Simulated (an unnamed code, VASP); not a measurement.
# Cross-check of CuAgOF between VASP and the unnamed code

Wanted: the spread between two codes on one cell, functional and k mesh. The cell is invented: As first built, before any earlier steps moved the atoms: it takes the LiCuOF structure with some of its atoms replaced by other elements, volume scaled by an estimate. It may not be a known or stable phase. The cell is taken from a series of runs on this material, whose earlier steps may have relaxed or scaled it; both programs get it as it stands.

Main program and level: unnamed code; plane waves, with VASP 6.6.1 beside it; electric field gradients at PBE.

## 1. Starting point

Symmetry: P4/mmm, No. 123, tetragonal system. Conventional cell: a = 3.253 Å, b = 3.253 Å, c = 4.677 Å, α = 90.00°, β = 90.00°, γ = 90.00°. Nearest to Ag lie 4 F at 2.30 Å and 2 O at 2.34 Å. Nearest to Cu lie 4 O at 2.30 Å and 2 F at 2.34 Å. F has 4 Ag at 2.30 Å and 2 Cu at 2.34 Å nearest. Nearest to O lie 4 Cu at 2.30 Å and 2 Ag at 2.34 Å. As first built, before any earlier steps moved the atoms: sites of the LiCuOF structure (space group 123) filled with other elements, volume scaled by an estimate. Farther neighbours and most contacts between anions are not listed.

## 2. VASP: electric field gradients, PBE

Field gradients test the density near the nuclei, where the PAW reconstruction matters most.

Lines of VASP's logs that name or quote its potential files are left out.

Contents of INCAR:

```
SYSTEM = CuAgOF
PREC = Accurate
ENCUT = 790
EDIFF = 1E-06
NELM = 100
ISMEAR = 0
SIGMA = 0.05
LREAL = .FALSE.
ALGO = Normal
GGA = PE
NBANDS = 31
LASPH = .TRUE.
LORBIT = 11
LWAVE = .FALSE.
LCHARG = .FALSE.
KPAR = 2
ISIF = 2
LEFG = .TRUE.
```

Contents of POSCAR:

```
CuAgOF
1.0
    3.2526161501      0.0000000000      0.0000000000
    0.0000000000      3.2526161501      0.0000000000
    0.0000000000      0.0000000000      4.6770524075
Ag Cu F O
1 1 1 1
Direct
    0.5000000000      0.5000000000      0.5000000000
    0.0000000000      0.0000000000      0.0000000000
    0.0000000000      0.0000000000      0.5000000000
    0.5000000000      0.5000000000      0.0000000000
```

Contents of KPOINTS:

```
Automatic mesh
0
Gamma
7 7 5
0 0 0
```

PAW data sets: Ag_sv_GW, Cu_sv_GW, F_GW and O_GW (PBE family, release 64).

Run with:

```sh
> mpirun -np 2 vasp_std
```

Numbers of over 12 decimals in the logs are rounded to 6 here.

Output:

```text
[banner, memory and clock lines left out]
running    2 mpi-ranks, on    1 nodes
 distrk:  each k-point on    1 cores,    2 groups
 distr:  one band on    1 cores,    1 groups

 POSCAR found type information on POSCAR AgCuF O
 POSCAR found :  4 types and       4 ions
 LDA part: xc-table for (Slater+PW92), standard interpolation
 POSCAR, INCAR and KPOINTS ok, starting setup
 FFT: planning ... GRIDC
 FFT: planning ... GRID_SOFT
 FFT: planning ... GRID
 WAVECAR not read
 entering main loop
       N       E                     dE             d eps       ncg     rms          rms(c)
DAV:   1     0.108864865715E+04    0.10886E+04   -0.38713E+04  2759   0.476E+03
DAV:   2     0.934410096575E+02   -0.99521E+03   -0.96248E+03  2782   0.146E+03
DAV:   3    -0.119176176395E+02   -0.10536E+03   -0.10254E+03  3257   0.428E+02
DAV:   4    -0.186728440767E+02   -0.67552E+01   -0.66349E+01  3108   0.110E+02
DAV:   5    -0.189915152241E+02   -0.31867E+00   -0.31742E+00  2784   0.222E+01    0.154E+01
DAV:   6    -0.161695727800E+02    0.28219E+01   -0.37508E+01  3160   0.169E+02    0.129E+01
DAV:   7    -0.134224685410E+02    0.27471E+01   -0.98888E+00  3352   0.110E+02    0.664E+00
DAV:   8    -0.133383262228E+02    0.84142E-01   -0.36353E+00  3168   0.909E+01    0.560E+00
DAV:   9    -0.130441249660E+02    0.29420E+00   -0.66959E-01  3400   0.314E+01    0.168E+00
DAV:  10    -0.130468624194E+02   -0.27375E-02   -0.13132E-01  3417   0.990E+00    0.150E+00
DAV:  11    -0.130153794715E+02    0.31483E-01   -0.92632E-02  3264   0.115E+01    0.385E-01
DAV:  12    -0.130139326743E+02    0.14468E-02   -0.99383E-03  3539   0.213E+00    0.325E-01
DAV:  13    -0.130134805052E+02    0.45217E-03   -0.22256E-03  3374   0.125E+00    0.987E-02
DAV:  14    -0.130134033737E+02    0.77131E-04   -0.23834E-04  3349   0.479E-01    0.336E-02
DAV:  15    -0.130133984411E+02    0.49327E-05   -0.32862E-05  3300   0.140E-01    0.852E-03
DAV:  16    -0.130133982301E+02    0.21101E-06   -0.16591E-06  1565   0.594E-02
ion   1
     0.0000000    -0.0000000     0.0000000    -7.8791215    -0.0000000     0.0000000
     0.0000553    -0.0000000     0.0000000    -7.8791214    -0.0000000     0.0000000
     0.0000762    -0.0000000     0.0000000    -7.8791213    -0.0000000     0.0000000
     0.0001049    -0.0000000     0.0000000    -7.8791211    -0.0000000     0.0000000
     0.0001445    -0.0000000     0.0000000    -7.8791207    -0.0000000     0.0000000

     0.0000000     0.0000000     0.0000000   -37.8549441    -0.0000000     0.0000000
     0.0000553     0.0000000     0.0000000   -37.8615656    -0.0000000     0.0000000
     0.0000762     0.0000000     0.0000000   -37.8652062    -0.0000000     0.0000000
     0.0001049     0.0000000     0.0000000   -37.8710705    -0.0000000     0.0000000
     0.0001445     0.0000000     0.0000000   -37.8804790    -0.0000000     0.0000000

ion   2
     0.0000000     0.0000000     0.0000000    11.8032392    -0.0000000     0.0000000
     0.0000464     0.0000000     0.0000000    11.8032390    -0.0000000     0.0000000
     0.0000639     0.0000000     0.0000000    11.8032389    -0.0000000     0.0000000
     0.0000880     0.0000000     0.0000000    11.8032388    -0.0000000     0.0000000
     0.0001211     0.0000000     0.0000000    11.8032384    -0.0000000     0.0000000

     0.0000000     0.0000000     0.0000000    57.9542163    -0.0000000     0.0000000
     0.0000464     0.0000000     0.0000000    57.9553966    -0.0000000     0.0000000
     0.0000639     0.0000000     0.0000000    57.9561133    -0.0000000     0.0000000
     0.0000880     0.0000000     0.0000000    57.9573079    -0.0000000     0.0000000
     0.0001211     0.0000000     0.0000000    57.9592897    -0.0000000     0.0000000

ion   3
     0.0000000     0.0000000    -0.0000000     2.3218455     0.0000000     0.0000000
     0.0000310     0.0000000    -0.0000000     2.3218455     0.0000000     0.0000000
     0.0000427     0.0000000    -0.0000000     2.3218454     0.0000000     0.0000000
     0.0000588     0.0000000    -0.0000000     2.3218454     0.0000000     0.0000000
     0.0000810     0.0000000    -0.0000000     2.3218453     0.0000000     0.0000000

     0.0000000     0.0000000    -0.0000000     8.0343497     0.0000000     0.0000000
     0.0000310     0.0000000    -0.0000000     8.0343466     0.0000000     0.0000000
     0.0000427     0.0000000    -0.0000000     8.0343445     0.0000000     0.0000000
     0.0000588     0.0000000    -0.0000000     8.0343410     0.0000000     0.0000000
     0.0000810     0.0000000    -0.0000000     8.0343352     0.0000000     0.0000000

ion   4
     0.0000000     0.0000000     0.0000000    -2.8537110     0.0000000    -0.0000000
     0.0000293     0.0000000     0.0000000    -2.8537110     0.0000000    -0.0000000
     0.0000403     0.0000000     0.0000000    -2.8537109     0.0000000    -0.0000000
     0.0000555     0.0000000     0.0000000    -2.8537109     0.0000000    -0.0000000
     0.0000765     0.0000000     0.0000000    -2.8537108     0.0000000    -0.0000000

     0.0000000     0.0000000     0.0000000    -7.9336858     0.0000000    -0.0000000
     0.0000293     0.0000000     0.0000000    -7.9336839     0.0000000    -0.0000000
     0.0000403     0.0000000     0.0000000    -7.9336826     0.0000000    -0.0000000
     0.0000555     0.0000000     0.0000000    -7.9336804     0.0000000    -0.0000000
     0.0000765     0.0000000     0.0000000    -7.9336767     0.0000000    -0.0000000

   1 F= -.13013398E+02 E0= -.13010288E+02  d E =-.622028E-02
```

Parts of OUTCAR (step 2):

```text
ion  position               nearest neighbor table
   1  0.500  0.500  0.500-
   2  0.000  0.000  0.000-   4 2.30   4 2.30   4 2.30   4 2.30
   3  0.000  0.000  0.500-
   4  0.500  0.500  0.000-   2 2.30   2 2.30   2 2.30   2 2.30

  LATTYP: Found a simple tetragonal cell.
 ALAT       =     3.2526161501
 C/A-ratio  =     1.4379355545

 Subroutine GETGRP returns: Found 16 space group operations
 (whereof 16 operations were pure point group operations)

The static configuration has the point symmetry D_4h.

 Found     30 irreducible k-points:

   k-points           NKPTS =     30   k-points in BZ     NKDIM =     30   number of bands    NBANDS=     31

   dimension x,y,z NGX =    30 NGY =   30 NGZ =   48
   dimension x,y,z NGXF=    60 NGYF=   60 NGZF=   96

   ENCUT  =  790.0 eV  58.06 Ry    7.62 a.u.   7.45  7.45 10.72*2*pi/ulx,y,z

   NELECT =      51.0000    total number of electrons

 k-points in reciprocal lattice and weights: Automatic mesh
   0.00000000  0.00000000  0.00000000       0.004
   0.14285714  0.00000000  0.00000000       0.016
   0.28571429  0.00000000  0.00000000       0.016
   0.42857143  0.00000000  0.00000000       0.016
   0.14285714  0.14285714  0.00000000       0.016
   0.28571429  0.14285714  0.00000000       0.033
   0.42857143  0.14285714  0.00000000       0.033
   0.28571429  0.28571429  0.00000000       0.016
   0.42857143  0.28571429  0.00000000       0.033
[...]
0.42857143  0.28571429  0.40000000       0.065
   0.42857143  0.42857143  0.40000000       0.033

 average (electrostatic) potential at core
       1 -87.6425       2 -90.9979       3-111.1067       4 -70.8635

 E-fermi :   4.3994

 k-point     1 :       0.0000    0.0000    0.0000
  band No.  band energies     occupation
    ...
     23       3.0784      2.00000
     24       3.2439      2.00000
     25       3.3430      2.00000
     26       3.3430      2.00000
     27       4.1245      2.00000
     28       9.3211      0.00000
     29      12.1723      0.00000
     30      16.5618      0.00000
     31      17.9420      0.00000

 k-point     2 :       0.1429    0.0000    0.0000
  band No.  band energies     occupation
    ...
     22       2.8430      2.00000
     23       3.3145      2.00000
     24       3.3296      2.00000
     25       3.3998      2.00000
     26       3.5882      2.00000
     27       4.9687      0.00000
     28       9.7488      0.00000
     29      12.2872      0.00000
     30      15.0019      0.00000
     31      17.8142      0.00000

 k-point     3 :       0.2857    0.0000    0.0000
  band No.  band energies     occupation
    ...
     22       3.2971      2.00000
     23       3.3806      2.00000
     24       3.4396      2.00000
     25       3.5255      2.00000
     26       4.3313      1.94593
     27       6.5069      0.00000
     28      10.7663      0.00000
     29      12.6632      0.00000
     30      12.8662      0.00000
     31      16.5033      0.00000

  Total       -0.1981939     -0.1981939     -0.2295970      0.0000000      0.0000000      0.0000000
  in kB       -6.4174571     -6.4174571     -7.4342796      0.0000000      0.0000000      0.0000000
  external PRESSURE =      -6.7563980 kB  Pullay stress =       0.0000000 kB

  energy-cutoff  :      790.00
  volume of cell :       49.48
      direct lattice vectors                 reciprocal lattice vectors
     3.252616150  0.000000000  0.000000000     0.307444824  0.000000000  0.000000000
     0.000000000  3.252616150  0.000000000     0.000000000  0.307444824  0.000000000
     0.000000000  0.000000000  4.677052407     0.000000000  0.000000000  0.213809877

 POSITION                                       TOTAL-FORCE (eV/Angst)
 -----------------------------------------------------------------------------------
      1.62631      1.62631      2.33853         0.000000      0.000000      0.000000
      0.00000      0.00000      0.00000         0.000000      0.000000      0.000000
      0.00000      0.00000      2.33853         0.000000      0.000000      0.000000
      1.62631      1.62631      0.00000         0.000000      0.000000      0.000000
 -----------------------------------------------------------------------------------
    total drift:                                0.000000      0.000000      0.000000

  FREE ENERGIE OF THE ION-ELECTRON SYSTEM (eV)
  ---------------------------------------------------
  free  energy   TOTEN  =       -13.0133982301 eV

  energy  without entropy=      -13.0071779468  energy(sigma->0) =      -13.01028809

 Electric field gradients after diagonalization (V/A^2)
 (convention: |V_zz| > |V_xx| > |V_yy|)
----------------------------------------------------------------------
 ion       V_xx      V_yy      V_zz     asymmetry (V_yy - V_xx)/ V_zz
----------------------------------------------------------------------
   1     -23.400   -23.400    46.801       0.000
   2      36.076    36.076   -72.152       0.000
   3       5.413     5.413   -10.826       0.000
   4      -5.153    -5.153    10.306       0.000
----------------------------------------------------------------------

 total charge
# of ion       s       p       d       f       tot
--------------------------------------------------
    1        2.090   6.021   8.592   0.011  16.715
    2        2.151   6.157   8.979   0.003  17.291
    3        1.683   4.094   0.000   0.000   5.778
    4        1.559   3.217   0.000   0.000   4.776
--------------------------------------------------
tot          7.483  19.490  17.571   0.014  44.559

[... 3 further parts left out ...]
```

This run has no spin polarisation, although Cu can carry a moment. Its electron count is odd, so without a moment it is a metal by construction. Oxides and halides of Cu are often magnetic insulators, and a metal at this level, without U or exact exchange, may be an artefact.

[end of part 1 of 2]

[Lines on the potential files, build, host, timing and source positions are cut from VASP's logs without a mark.]

[Logs are printed without paths, hosts, clocks, repeated set-up lines and the standing remarks that a program may print on its own settings, such as how far it seeks lower states.]

[Hosts, paths, dates, database ids (printed as entryN), source tags and the programs' standing remarks are cut or masked in the printed files.]
